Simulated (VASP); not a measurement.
# A slab model of a few sheets of WS2, part 2 of 3

How does a few sheets of WS2 behave as a surface?

VASP 6.6.1; r2SCAN, no spin polarisation; plane waves and PAW (S, W).

So far. Step 2 (Relaxing the slab): The run ended after 3 ionic steps, 0.004 eV below its first step, once the forces on the free atoms met EDIFFG = -0.03.

### Step 3. Potential and states of the slab

A static run writes the electrostatic potential without exchange and correlation (LVHAR), which is flat in the vacuum and gives the level to count from. The dipole correction cancels the field that unlike faces would set up across the vacuum.

INCAR

```
SYSTEM = WS2
PREC = Normal
ENCUT = 300
EDIFF = 1E-06
NELM = 120
ISMEAR = 0
SIGMA = 0.05
LREAL = .FALSE.
ALGO = Normal
METAGGA = R2SCAN
LASPH = .TRUE.
NBANDS = 49
LORBIT = 11
LWAVE = .FALSE.
LCHARG = .TRUE.
IDIPOL = 3
LDIPOL = .TRUE.
DIPOL = 0.5 0.5 0.5
LVHAR = .TRUE.
LVACPOTAV = .TRUE.
LELF = .TRUE.
NEDOS = 1500
```

POSCAR

```
WS2
1.0
    3.1800000000      0.0000000000      0.0000000000
   -1.5900000000      2.7539607840      0.0000000000
    0.0000000000      0.0000000000     30.6250000000
S W
6 3
Direct
    0.6666666670      0.3333333330      0.7549094508
    0.6666666670      0.3333333330      0.6533364833
    0.3333333330      0.6666666670      0.5507467837
    0.3333333330      0.6666666670      0.4492532163
    0.6666666670      0.3333333330      0.3466635167
    0.6666666670      0.3333333330      0.2450905492
    0.3333333330      0.6666666670      0.7041276066
    0.6666666670      0.3333333330      0.5000000000
    0.3333333330      0.6666666670      0.2958723934
```

KPOINTS

```
Automatic mesh
0
Gamma
9 9 1
0 0 0
```

KPOINTS_OPT

```
Line mode
14
Line-mode
Reciprocal
  0.00000000   0.00000000   0.00000000 GAMMA
  0.50000000   0.00000000   0.00000000 M

  0.50000000   0.00000000   0.00000000 M
  0.33333333   0.33333333   0.00000000 K

  0.33333333   0.33333333   0.00000000 K
  0.00000000   0.00000000   0.00000000 GAMMA
```

The projector-augmented-wave data sets are S and W (PBE family, release 64).

Run with:

```bash
$ mpirun -np 4 vasp_std
```

The log of the run:

```text
[banner, memory and clock lines left out]
running    4 mpi-ranks, on    1 nodes
 distrk:  each k-point on    4 cores,    1 groups
 distr:  one band on    1 cores,    4 groups

 POSCAR found type information on POSCAR S W
 POSCAR found :  2 types and       9 ions
 [... a notice as in an earlier step ...]

 LDA part: xc-table for (None), standard interpolation
|                                                                             |
|           W    W    AA    RRRRR   N    N  II  N    N   GGGG   !!!           |
|           W    W   A  A   R    R  NN   N  II  NN   N  G    G  !!!           |
|           W    W  A    A  R    R  N N  N  II  N N  N  G       !!!           |
|           W WW W  AAAAAA  RRRRR   N  N N  II  N  N N  G  GGG   !            |
|           WW  WW  A    A  R   R   N   NN  II  N   NN  G    G                |
|           W    W  A    A  R    R  N    N  II  N    N   GGGG   !!!           |
|                                                                             |
|     The number of bands has been changed from the values supplied in        |
|     The orbitals not found in the WAVECAR file will be initialized with     |
|     random numbers, which is usually adequate. For correlated               |
|     calculations, however, you should redo the groundstate calculation.     |
|     I found NBANDS = 49. Now, NBANDS = 52.                                  |
|                                                                             |

 POSCAR, INCAR and KPOINTS ok, starting setup
 FFT: planning ... GRIDC
 FFT: planning ... GRID_SOFT
 FFT: planning ... GRID
 WAVECAR not read
 entering main loop
       N       E                     dE             d eps       ncg     rms          rms(c)
DAV:   1     0.849882665809E+02    0.84988E+02   -0.16144E+04  1248   0.570E+02
DAV:   2    -0.197234891852E+03   -0.28222E+03   -0.26633E+03  1652   0.169E+02
DAV:   3    -0.220117256376E+03   -0.22882E+02   -0.22465E+02  1536   0.489E+01
DAV:   4    -0.220630389086E+03   -0.51313E+00   -0.51230E+00  1656   0.803E+00
DAV:   5    -0.220644263554E+03   -0.13874E-01   -0.13870E-01  1608   0.126E+00    0.485E+01
DAV:   6    -0.210723434352E+03    0.99208E+01   -0.83247E+00  1656   0.120E+01    0.235E+01
DAV:   7    -0.210597111905E+03    0.12632E+00   -0.25481E+00  1516   0.828E+00    0.126E+01
DAV:   8    -0.210418249840E+03    0.17886E+00   -0.54680E-01  1532   0.319E+00    0.127E+00
DAV:   9    -0.210417638168E+03    0.61167E-03   -0.76028E-02  1432   0.115E+00    0.113E+00
DAV:  10    -0.210417806890E+03   -0.16872E-03   -0.18258E-02  1508   0.436E-01    0.602E-01
DAV:  11    -0.210418253095E+03   -0.44620E-03   -0.12269E-03  1444   0.130E-01    0.513E-01
DAV:  12    -0.210418806527E+03   -0.55343E-03   -0.46126E-04  1432   0.934E-02    0.163E-01
DAV:  13    -0.210419073668E+03   -0.26714E-03   -0.15270E-04  1448   0.448E-02    0.729E-02
DAV:  14    -0.210419351858E+03   -0.27819E-03   -0.40113E-05  1412   0.249E-02    0.247E-02
DAV:  15    -0.210419542858E+03   -0.19100E-03   -0.26244E-05  1424   0.199E-02    0.168E-02
DAV:  16    -0.210419691281E+03   -0.14842E-03   -0.13514E-05  1480   0.131E-02    0.670E-03
DAV:  17    -0.210419754642E+03   -0.63361E-04   -0.57833E-06  1412   0.847E-03    0.402E-03
DAV:  18    -0.210419773540E+03   -0.18898E-04   -0.82186E-06  1444   0.955E-03    0.647E-03
DAV:  19    -0.210419778072E+03   -0.45313E-05   -0.66562E-07  1148   0.384E-03    0.420E-03
DAV:  20    -0.210419811082E+03   -0.33010E-04   -0.12190E-06  1296   0.471E-03    0.341E-03
DAV:  21    -0.210419818404E+03   -0.73217E-05   -0.59069E-07  1132   0.376E-03    0.356E-03
DAV:  22    -0.210419826480E+03   -0.80758E-05   -0.51741E-07  1136   0.341E-03    0.210E-03
DAV:  23    -0.210419828290E+03   -0.18100E-05   -0.28620E-07  1140   0.264E-03    0.108E-03
DAV:  24    -0.210419828795E+03   -0.50562E-06   -0.11105E-07  1012   0.169E-03
|                                                                             |
|           W    W    AA    RRRRR   N    N  II  N    N   GGGG   !!!           |
|           W    W   A  A   R    R  NN   N  II  NN   N  G    G  !!!           |
|           W    W  A    A  R    R  N N  N  II  N N  N  G       !!!           |
|           W WW W  AAAAAA  RRRRR   N  N N  II  N  N N  G  GGG   !            |
|           WW  WW  A    A  R   R   N   NN  II  N   NN  G    G                |
|           W    W  A    A  R    R  N    N  II  N    N   GGGG   !!!           |
|                                                                             |
|     Did not find any points to average over, which means that no vacuum     |
|     field-free region was found. Please increase the size of  your cell     |
|     in the dimension of the dipole correction to obtain accurate            |
|     workfunction values.                                                    |
|                                                                             |

   1 F= -.21041983E+03 E0= -.21041983E+03  d E =-.471855E-11
 Start KPOINTS_OPT (optional k-point list driver)
k-point batch [1-12\42]
       N       E                     dE             ncg
DAV:   1     0.780159364710E+03   -0.56286E+04     1264
DAV:   2    -0.269314634395E+04   -0.34733E+04     1600
DAV:   3    -0.297031774984E+04   -0.27717E+03     1520
DAV:   4    -0.297610398027E+04   -0.57862E+01     1688
DAV:   5    -0.297626258680E+04   -0.15861E+00     1584
DAV:   6    -0.297626655929E+04   -0.39725E-02     1712
DAV:   7    -0.297626672306E+04   -0.16377E-03     1584
DAV:   8    -0.297626673050E+04   -0.74387E-05     1496
DAV:   9    -0.297626673081E+04   -0.30590E-06     1032
[...]
k-point batch [37-42\42]
       N       E                     dE             ncg
DAV:   1     0.762897759287E+04   -0.37014E+03      632
DAV:   2     0.584679201288E+04   -0.17822E+04      772
DAV:   3     0.569674057244E+04   -0.15005E+03      768
DAV:   4     0.569350373660E+04   -0.32368E+01      816
DAV:   5     0.569340553571E+04   -0.98201E-01      836
DAV:   6     0.569340374141E+04   -0.17943E-02      840
DAV:   7     0.569340367237E+04   -0.69032E-04      828
DAV:   8     0.569340366985E+04   -0.25265E-05      752
DAV:   9     0.569340366974E+04   -0.10439E-06      508
```

Run time: 2.7 min. Hardware: 4 MPI ranks of AMD EPYC 7R43, shared host; peak memory 0.47 GiB; 11 min of CPU time.

OUTCAR, selected parts (step 3):

```text
The static configuration has the point symmetry D_3h.

 Found     12 irreducible k-points:

   k-points           NKPTS =     12   k-points in BZ     NKDIM =     12   number of bands    NBANDS=     52

   NELECT =      54.0000    total number of electrons

 dipolmoment           0.000000      0.000000     -0.000000 electrons x Angstroem

 E-fermi :   1.6943

 k-point     1 :       0.0000    0.0000    0.0000
  band No.  band energies     occupation
    ...
     23      -0.8528      2.00000
     24      -0.5253      2.00000
     25       0.6733      2.00000
     26       1.1395      2.00000
     27       1.4815      2.00000
     28       3.9890      0.00000
     29       3.9890      0.00000
     30       3.9990      0.00000
     31       3.9990      0.00000
     32       4.0057      0.00000
    ...

 k-point     2 :       0.1111   -0.0000    0.0000
  band No.  band energies     occupation
    ...
     23      -0.5711      2.00000
     24      -0.1846      2.00000
     25       0.6120      2.00000
     26       0.9368      2.00000
     27       1.1415      2.00000
     28       3.7194      0.00000
     29       3.7884      0.00000
     30       3.8721      0.00000
     31       3.8859      0.00000
     32       3.9190      0.00000
    ...

  Total       -0.7790841     -0.7790841      0.4041348      0.0000000      0.0000000      0.0000000
  in kB       -4.6540811     -4.6540811      2.4142147      0.0000000      0.0000000      0.0000000
  external PRESSURE =      -2.2979825 kB  Pullay stress =       0.0000000 kB

 POSITION                                       TOTAL-FORCE (eV/Angst)
 -----------------------------------------------------------------------------------
      1.59000      0.91799     23.11910         0.000000     -0.000000      0.026732
      1.59000      0.91799     20.00843         0.000000     -0.000000      0.026133
     -0.00000      1.83597     16.86662         0.000000      0.000000      0.002416
     -0.00000      1.83597     13.75838         0.000000      0.000000     -0.002416
      1.59000      0.91799     10.61657         0.000000      0.000000     -0.026133
      1.59000      0.91799      7.50590         0.000000     -0.000000     -0.026732
     -0.00000      1.83597     21.56391        -0.000000      0.000000      0.023662
      1.59000      0.91799     15.31250        -0.000000      0.000000      0.000000
     -0.00000      1.83597      9.06109        -0.000000     -0.000000     -0.023662
 -----------------------------------------------------------------------------------
    total drift:                               -0.000007      0.000004      0.000000

  FREE ENERGIE OF THE ION-ELECTRON SYSTEM (eV)
  ---------------------------------------------------
  free  energy   TOTEN  =      -210.4198287953 eV

  energy  without entropy=     -210.4198287953  energy(sigma->0) =     -210.41982880

 vacuum level on the upper side and lower side of the slab         6.840         6.840

[... 8 parts as in an earlier step ...]

[... 5 further parts left out ...]
```

This step gave:

| Property | Result |
| --- | --- |
| electronic cycles | 24 |
| Fermi energy | 1.694 eV |
| least gap on mesh and path | 1.332 eV |
| least direct gap on mesh and path | 1.864 eV |
| vacuum levels | 6.84, 6.84 eV |
| ionisation potentials of the upper and lower face | 5.358, 5.358 eV |
| electron affinities of the upper and lower face | 4.027, 4.027 eV |

The electronic bands at the labelled points (eV, zero at the valence-band top; v1 is the highest filled band, c1 the lowest empty one):

| point | v4 | v3 | v2 | v1 | c1 | c2 | c3 | c4 |
| --- | --- | --- | --- | --- | --- | --- | --- | --- |
| Γ | -2.01 | -0.81 | -0.34 | 0.00 | 2.51 | 2.51 | 2.52 | 2.52 |
| 0.46 of the way | -1.93 | -1.34 | -1.29 | -1.27 | 1.74 | 1.99 | 2.11 | 2.18 |
| M | -1.92 | -1.60 | -1.53 | -1.49 | 2.38 | 2.40 | 2.41 | 2.81 |
| 0.46 of the way | -2.70 | -1.16 | -1.07 | -1.01 | 2.10 | 2.13 | 2.16 | 3.03 |
| K | -3.01 | -0.65 | -0.59 | -0.53 | 1.33 | 1.34 | 1.34 | 2.62 |
| 0.46 of the way | -2.00 | -1.51 | -1.49 | -1.48 | 1.40 | 1.66 | 1.94 | 2.38 |
| Γ | -2.01 | -0.81 | -0.34 | 0.00 | 2.51 | 2.51 | 2.52 | 2.52 |

Of the projections kept (S, W), the largest for each band there; the rest of the weight can lie on other orbitals:

| point | v4 | v3 | v2 | v1 | c1 | c2 | c3 | c4 |
| --- | --- | --- | --- | --- | --- | --- | --- | --- |
| Γ | S 0.83 | W 0.83 | W 0.74 | W 0.74 | W 0.56 | W 0.56 | W 0.55 | W 0.55 |
| M | S 0.78 | W 0.74 | W 0.75 | W 0.77 | W 0.97 | W 0.97 | W 0.97 | W 0.92 |
| K | S 0.64 | W 0.84 | W 0.83 | W 0.82 | W 0.96 | W 0.96 | W 0.96 | W 0.81 |
| Γ | S 0.83 | W 0.83 | W 0.74 | W 0.74 | W 0.56 | W 0.56 | W 0.55 | W 0.55 |

The density of states has structure finer than the step of the table below, so its rows give means over 1 eV, whole bins alone (the curve runs from -12.0 to 9.29 eV). Peaks (eV: height): total -4.1: 21.0, -2.9: 23.1, 2.3: 17.5, 2.7: 18.1; S s -5.1: 0.577, -4.9: 0.548, 6.4: 0.377, 7.5: 0.547; S p -4.1: 7.41, -2.9: 9.12, -2.7: 5.01, -2.4: 4.39; W s -6.6: 1.09, 6.4: 1.47, 6.6: 0.847, 7.5: 1.38; W p -4.1: 0.825, -2.9: 1.51, 7.5: 0.746, 8.9: 0.775.

Means over bins of 0.081 eV. The density of states by energy, zero at the valence-band top; means over each step; values in states/eV/cell:

| energy (eV) | total | S s | S p | W s | W p | W d |
| --- | --- | --- | --- | --- | --- | --- |
| -9 | 0 | 0 | 0 | 0 | 0 | 0 |
| -8 | 0.0179 | 8.4e-4 | 0.00443 | 0.00266 | 1.9e-5 | 0.00311 |
| -7 | 4.34 | 0.0871 | 1.30 | 0.522 | 0.122 | 0.790 |
| -6 | 5.38 | 0.0955 | 1.77 | 0.177 | 0.182 | 1.39 |
| -5 | 6.75 | 0.300 | 2.18 | 0.333 | 0.288 | 1.59 |
| -4 | 7.41 | 0.0589 | 2.71 | 0.0477 | 0.312 | 2.29 |
| -3 | 8.07 | 0.0990 | 3.24 | 0.0432 | 0.371 | 2.17 |
| -2 | 5.59 | 0.0589 | 2.24 | 0.0183 | 0.363 | 1.31 |
| -1 | 4.19 | 0.0299 | 0.702 | 0.0334 | 0.0920 | 2.48 |
| 0 | 0.251 | 0.00524 | 0.0481 | 0.00564 | 0.00126 | 0.146 |
| 1 | 0.317 | 0.00275 | 0.0321 | 0.0111 | 0.00154 | 0.199 |
| 2 | 8.24 | 0.0709 | 1.39 | 0.0620 | 0.0958 | 4.92 |
| 3 | 8.15 | 0.130 | 1.18 | 0.0729 | 0.0864 | 4.89 |
| 4 | 5.28 | 0.111 | 1.22 | 0.00367 | 0.0325 | 2.49 |
| 5 | 2.85 | 0.110 | 0.451 | 0.196 | 0.0266 | 1.10 |
| 6 | 3.00 | 0.0864 | 0.196 | 0.435 | 0.102 | 0.178 |
| 7 | 3.45 | 0.0753 | 0.235 | 0.379 | 0.150 | 0.175 |
| 8 | 5.74 | 0.191 | 0.394 | 0.350 | 0.374 | 0.287 |

The planar average of the electrostatic potential oscillates, so the rows of the table below give means over windows of 1 Å about each position, cut where the curve ends. Its maxima inside the range that stand out by 2 % of the span (Å: eV): 8.3: -6.37, 9.8: -6.39, 12.1: 4.48, 14.5: -6.39, 16.1: -6.39, 18.5: 4.48, 20.8: -6.39, 22.3: -6.37. Its minima: 7.5: -14.9, 9.1: -10.3, 10.6: -14.9, 13.8: -15.0, 15.3: -10.3, 16.8: -15.0, 20.0: -14.9, 21.5: -10.3, 23.1: -14.9.

Zero at the Fermi level. Table of planar average of the electrostatic potential by height; means over each step:

height (Å), planar average of the electrostatic potential (eV) and a bar from the least value:
```
        0        5.1 ##############################
        1        5.1 ##############################
        2        5.1 ##############################
        3        5.1 ##############################
        4        5.1 ##############################
        5        5.1 ##############################
        6        4.5 #############################
        7       -5.8 ###########
        8      -10.1 ####
        9       -9.4 #####
       10       -9.3 #####
       11       -7.9 #######
       12        3.9 ############################
       13       -1.5 ###################
       14      -11.9 #
       15       -8.8 ######
       16       -8.3 #######
       17      -11.3 ##
       18        2.9 ##########################
       19        1.8 ########################
       20      -12.1 
       21       -8.2 #######
       22       -8.4 #######
       23      -12.3 
       24        0.4 ######################
       25        5.0 ##############################
       26        5.1 ##############################
       27        5.1 ##############################
       28        5.1 ##############################
       29        5.1 ##############################
       30        5.1 ##############################
```

Density of states in the PAW spheres, an atom over height of the layer and energy from the Fermi level.

Values in states/eV, 22 rows by 9 columns, each cell a mean:
```
0.00 0.00 0.00 0.00 0.00 0.00 0.00 0.00 0.00
0.00 0.00 0.00 0.00 0.01 0.00 0.00 0.00 0.00
0.00 0.06 0.02 0.02 0.12 0.02 0.02 0.06 0.00
0.02 0.20 0.03 0.02 0.11 0.02 0.03 0.20 0.02
0.11 0.88 0.11 0.12 0.88 0.12 0.11 0.88 0.11
0.21 1.39 0.21 0.21 1.39 0.21 0.21 1.39 0.21
0.24 0.69 0.21 0.25 0.69 0.25 0.21 0.69 0.24
0.52 0.40 0.52 0.44 0.38 0.44 0.52 0.40 0.52
0.53 0.49 0.54 0.56 0.52 0.56 0.54 0.49 0.53
0.83 1.17 0.82 0.83 1.18 0.83 0.82 1.17 0.83
0.24 0.64 0.25 0.23 0.62 0.23 0.25 0.64 0.24
0.23 0.53 0.24 0.28 0.61 0.28 0.24 0.53 0.23
0.76 1.43 0.74 0.68 1.31 0.68 0.74 1.43 0.76
0.27 0.46 0.26 0.30 0.51 0.30 0.26 0.46 0.27
0.48 0.88 0.46 0.49 0.92 0.49 0.46 0.88 0.48
0.53 0.85 0.48 0.43 0.74 0.43 0.48 0.85 0.53
0.29 0.50 0.32 0.31 0.50 0.31 0.32 0.50 0.29
0.26 0.46 0.25 0.30 0.55 0.30 0.25 0.46 0.26
0.40 0.91 0.41 0.36 0.80 0.36 0.41 0.91 0.40
0.28 0.62 0.31 0.32 0.67 0.32 0.31 0.62 0.28
0.13 0.27 0.14 0.15 0.28 0.15 0.14 0.27 0.13
0.00 0.01 0.00 0.01 0.01 0.01 0.00 0.01 0.00
```
Columns: height of the layer (Å) from 7.5 to 23.1 (not evenly spaced); rows upwards: energy from the Fermi level (eV) from -7.9 to 0.5.

ELF in the ca plane at fractional y = 0.333, with atoms of S and W within 0.2 Å of it. It is the smooth field of the valence electrons, not physical close to the nuclei.

Ten even steps from '0' (0.00) to '9' (0.94), each cell a mean:
```
00000000000000246898887423688898400245531112
00000000000000378998677523776799710012220000
00000000000001579997357523763699820001220000
00000000000000368998777523787899610023320001
00000000000000345788886323588887201456642112
00000000000000001234543222245432003677764234
00000000000000000001221121122110014788764335
00000000000000112345654222356653003677763224
```
Columns run along c (16.0 Å, from fractional 0.01 to 0.53 of the cell), rows up along a (3.2 Å). Atoms in or near the plane, at fractional coordinates: S at (0.35, 0.67), S at (0.25, 0.67), W at (0.50, 0.67).

Electrostatic potential energy in the ca plane at fractional y = 0.333, with atoms of S and W within 0.2 Å of it. With pseudopotentials it is smooth inside the atoms' cores, unlike the true potential.

Values in eV, 5 rows by 16 columns, each cell a mean:
```
  7   7   7   7   7   7  -2 -35  -4  -4 -35  -2   6   3 -10 -19
  7   7   7   7   7   7 -14 -70 -10  -8 -69 -16   6   4 -16 -29
  7   7   7   7   7   7  -2 -37  -4  -4 -36  -3   6   3 -10 -20
  7   7   7   7   7   7   5   1  -6  -7   1   5   5  -2  -2  -3
  7   7   7   7   7   7   5   2  -6  -7   2   5   5  -2  -1  -2
```
Columns run along c (16.0 Å, from fractional 0.01 to 0.53 of the cell; values clipped at the 3rd and 97th percentile), rows up along a (3.2 Å). Atoms in or near the plane, at fractional coordinates: S at (0.35, 0.67), S at (0.25, 0.67), W at (0.50, 0.67).

Valence density in the ca plane at fractional y = 0.333, with atoms of S and W within 0.2 Å of it. It is the smooth field of the valence electrons, not physical close to the nuclei.

Values in units of 1e-1 e/Å³, 5 rows by 16 columns, each cell a mean:
```
0.0 0.0 0.0 0.0 0.0 0.2 3.6 9.2 4.9 4.7 9.3 3.9 0.5 2.0 4.3 5.4
0.0 0.0 0.0 0.0 0.0 0.2 6.4 6.2 5.9 5.7 6.2 6.6 0.5 1.2 5.0 7.2
0.0 0.0 0.0 0.0 0.0 0.2 3.7 9.2 4.9 4.8 9.2 3.9 0.5 2.1 4.3 5.5
0.0 0.0 0.0 0.0 0.0 0.1 0.8 2.9 3.4 3.5 2.9 0.9 0.8 4.2 4.0 3.1
0.0 0.0 0.0 0.0 0.0 0.1 0.8 2.7 3.4 3.4 2.7 0.8 0.8 4.2 4.0 3.0
```
Columns run along c (16.0 Å, from fractional 0.01 to 0.53 of the cell), rows up along a (3.2 Å). Atoms in or near the plane, at fractional coordinates: S at (0.35, 0.67), S at (0.25, 0.67), W at (0.50, 0.67).

The map of layer states is cut here 0.5 eV above the Fermi level, so it leaves out the states above that.

The vacuum level lies 5.36 eV above the highest filled level at the upper face; both faces agree, as the slab has next to no dipole.

The program found no field-free point at its default tolerance, but its printed level agrees with the flat part of the planar average.

### Step 4. Derived quantities

This step: slab, r2SCAN; plane waves and PAW (VASP 6.6.1).

No new run; the numbers come from the runs before.

This step gave:

```yaml
ionisation_potential_at_the_upper_face: 5.358 eV
```

(Continued in part 3 of 3.)

[Lines on the potential files, build, host, timing and source positions are cut from VASP's logs without a mark.]

[Logs are printed without paths, hosts, clocks, repeated set-up lines and the standing remarks that a program may print on its own settings, such as how far it seeks lower states.]

[Hosts, paths, dates, database ids (printed as entryN), source tags and the programs' standing remarks are cut or masked in the printed files.]

[In band tables of VASP the shares of atoms and orbitals are scaled to a sum of 1 inside the atoms' spheres.]

[Runs that stopped without an error message from VASP are left out.]
